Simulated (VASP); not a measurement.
# MgSi11N15 (a cell with a defect) in VASP: settings compared, part 2 of 2

VASP 6.6.1.

### Step 4. Single point, LDA

Input file INCAR:

```
  PREC = Accurate
  ENCUT = 520
  EDIFF = 1E-6
  ISMEAR = -1
  SIGMA = 0.01
  LREAL = False
  LASPH = True
  NELM = 120
  ALGO = Normal
  ISIF = 2
  LWAVE = False
  LCHARG = False
  GGA = CA
  NBANDS = 80
  NELECT = 120.0
  GGA_COMPAT = False
```

Input file KPOINTS:

```
Automatic mesh
0
Gamma
  1 1 1
  0.25 0.25 0.25
```

Input file POSCAR:

```
MgSi11N15
1.0
    7.6633883346      0.0000000000      0.0000000000
   -3.8316941673      6.6366889768      0.0000000000
    0.0000000000      0.0000000000      5.8522779955
Si N Mg
11 15 1
Direct
    0.2209351189      0.8094487574      0.3639273494
    0.3962736149      0.2298907002      0.1281464336
    0.8071530228      0.5816266762      0.1282174407
    0.1764680817      0.3951547632      0.3722848734
    0.5839546303      0.7664010893      0.3659804641
    0.7654816845      0.1821722504      0.1276393605
    0.2208634166      0.8092139017      0.8894560543
    0.9358929935      0.7445223068      0.6274974583
    0.1774489189      0.3952648762      0.8803591375
    0.5841653701      0.7669388775      0.8865406919
    0.8093546815      0.0871306291      0.6267136407
    0.3280312631      0.6593560593      0.3805597232
    0.6554278002      0.3267332496      0.1315669768
    0.9574977901      0.6579511525      0.3663658113
    0.2983307776      0.9643435544      0.1269032702
    0.6706385625      0.7058823998      0.1263999124
    0.3406310973      0.3128289605      0.3657798402
    0.0253312700      0.3281028775      0.1258013013
    0.6848342467      0.0292545346      0.3712080645
    0.3282194636      0.6593371556      0.8671658805
    0.9569097024      0.6580470790      0.8892472282
    0.2126948173      0.9167719365      0.6271746660
    0.7231604837      0.7798115764      0.6266876287
    0.3443012274      0.3157492438      0.8898341516
    0.0288947682      0.3083409070      0.6268378905
    0.6840752902      0.0303919999      0.8821123176
    0.4178263286      0.2162798669      0.6273801712
```

Command:

```console
$ cat potpaw_LDA.64/Si/POTCAR potpaw_LDA.64/N/POTCAR potpaw_LDA.64/Mg/POTCAR > POTCAR
$ mpirun -np 1 vasp_std > vasp.out
```

It took 4.9 min on 1 thread of Intel Xeon 6975P-C (Granite Rapids), shared host; peak memory 0.38 GiB.

It converged, with:

| Item | Value |
| --- | --- |
| Free energy | -241.4240 eV |
| Largest force | 0.300 eV/Å |

Forces in eV/Å, atoms in the order of the input:
```
Si  -0.087 -0.061  0.062
Si   0.013  0.131 -0.045
Si  -0.012 -0.066 -0.048
Si   0.000  0.075  0.026
Si   0.031 -0.012 -0.003
Si   0.003  0.076 -0.084
Si  -0.047 -0.087  0.014
Si   0.081 -0.083  0.016
Si   0.028  0.085 -0.035
Si   0.000 -0.044  0.042
Si  -0.021  0.130  0.037
N   -0.032 -0.032  0.031
N    0.069  0.087 -0.066
N    0.020  0.267  0.031
N    0.031 -0.162 -0.028
N   -0.056 -0.033  0.017
N   -0.020 -0.028 -0.217
N   -0.058 -0.074  0.059
N    0.135  0.011 -0.059
N   -0.039  0.024  0.127
N    0.083  0.269 -0.105
N    0.064 -0.199 -0.023
N   -0.137  0.123  0.012
N   -0.073 -0.079  0.184
N    0.102 -0.246 -0.026
N    0.174 -0.048  0.069
Mg  -0.255 -0.023  0.012
```

Levels at points of the mesh, in eV from the Fermi level:
```tsv
k point	band 58	band 59	band 60	band 61	band 62	band 63
(0.25, 0.25, 0.25)	-0.83	-0.40	-0.25	3.26	3.56	4.26
```

Caveat: the k points lie up to 1.07 Å⁻¹ apart; the cell carries a net charge on a neutralising background, which shifts energy and pressure; the cell is charged against a uniform background, so pressure and absolute levels hang on convention.

### Step 5. Single point, PBE

Input file INCAR:

```
SYSTEM = MgSi11N15
PREC = Accurate
ENCUT = 520
EDIFF = 1E-6
ISMEAR = 0
SIGMA = 0.01
LREAL = .False.
LASPH = .True.
NELM = 120
ALGO = Normal
ISIF = 2
LWAVE = .False.
LCHARG = .False.
GGA = PE
NELECT = 122.0
NBANDS = 80
GGA_COMPAT = .False.
```

KPOINTS is that of step 4.

Input file POSCAR:

```
MgSi11N15
1.0
    7.6633883346      0.0000000000      0.0000000000
   -3.8316941673      6.6366889768      0.0000000000
    0.0000000000      0.0000000000      5.8522779955
Si N Mg
11 15 1
Direct
    0.2304281122      0.8237692148      0.3768621142
    0.3900316166      0.2282024459      0.1268930723
    0.8198350972      0.5881831612      0.1260361321
    0.1774779070      0.4060047012      0.3695700562
    0.5915668646      0.7658036545      0.3745645737
    0.7658479364      0.1759883869      0.1258905888
    0.2301015954      0.8235940650      0.8715479564
    0.8295467889      0.5852650434      0.6251841000
    0.1786180596      0.4068826814      0.8793019884
    0.5916356569      0.7664845140      0.8737506513
    0.7755539462      0.1842194121      0.6246949108
    0.3346257623      0.6669466322      0.3673144655
    0.6566920258      0.3278744621      0.1289344724
    0.9657680359      0.6608042120      0.3712090152
    0.2934552191      0.9651796132      0.1243968733
    0.6793381020      0.7108897576      0.1241418323
    0.3259494280      0.3060102660      0.3614763052
    0.0236067901      0.3371674289      0.1237126437
    0.7018655457      0.0319242181      0.3782504948
    0.3348304834      0.6675759241      0.8760334891
    0.9649889758      0.6605236876      0.8801658936
    0.2916541564      0.9507195340      0.6244915026
    0.6729556888      0.6957993249      0.6247225262
    0.3321386680      0.3120534653      0.8923831117
    0.0345395641      0.3368594599      0.6249493448
    0.7000188228      0.0333059385      0.8725361141
    0.4365690964      0.2467773240      0.6260195885
```

Potentials or basis: VASP PAW PBE potentials, release 64 (Si, N, Mg).

Command:

```console
$ cat potpaw_PBE.64/Si/POTCAR potpaw_PBE.64/N/POTCAR potpaw_PBE.64/Mg/POTCAR > POTCAR
$ mpirun -np 1 vasp_std > vasp.out
```

It took 5.6 min on 1 thread of Intel Xeon 6975P-C (Granite Rapids), shared host; peak memory 0.46 GiB.

It converged, with:

* Free energy: -204.9867 eV
* Largest force: 0.288 eV/Å

Forces in eV/Å, atoms in the order of the input:
```
Si   0.023 -0.059 -0.002
Si  -0.076  0.106 -0.073
Si  -0.060 -0.012 -0.055
Si  -0.015  0.026  0.022
Si   0.053 -0.014  0.055
Si   0.090  0.032 -0.062
Si  -0.005 -0.051  0.085
Si   0.085 -0.002  0.062
Si   0.062 -0.023 -0.030
Si   0.046  0.003  0.004
Si   0.092  0.036  0.085
N   -0.069  0.007  0.078
N    0.061  0.036 -0.036
N    0.008  0.016  0.175
N   -0.003 -0.099 -0.006
N    0.003 -0.018  0.055
N    0.074  0.035 -0.176
N   -0.109 -0.113  0.088
N   -0.060  0.104 -0.217
N   -0.083 -0.006  0.092
N    0.074  0.029 -0.277
N   -0.001  0.081 -0.046
N   -0.119  0.020 -0.061
N   -0.054 -0.047  0.078
N   -0.071 -0.039 -0.016
N    0.049 -0.045  0.146
Mg   0.006 -0.004  0.033
```

Levels at points of the mesh, in eV from the Fermi level:
| k point | band 57 | band 58 | band 59 | band 60 | band 61 | band 62 | band 63 | band 64 | band 65 | band 66 |
| --- | --- | --- | --- | --- | --- | --- | --- | --- | --- | --- |
| (0.25, 0.25, 0.25) | -0.91 | -0.72 | -0.60 | -0.43 | -0.08 | 2.57 | 4.17 | 4.56 | 4.98 | 5.22 |

Caveat: the k points lie up to 1.07 Å⁻¹ apart; the cell carries a net charge on a neutralising background, which shifts energy and pressure; the cell is charged against a uniform background, so pressure and absolute levels hang on convention.
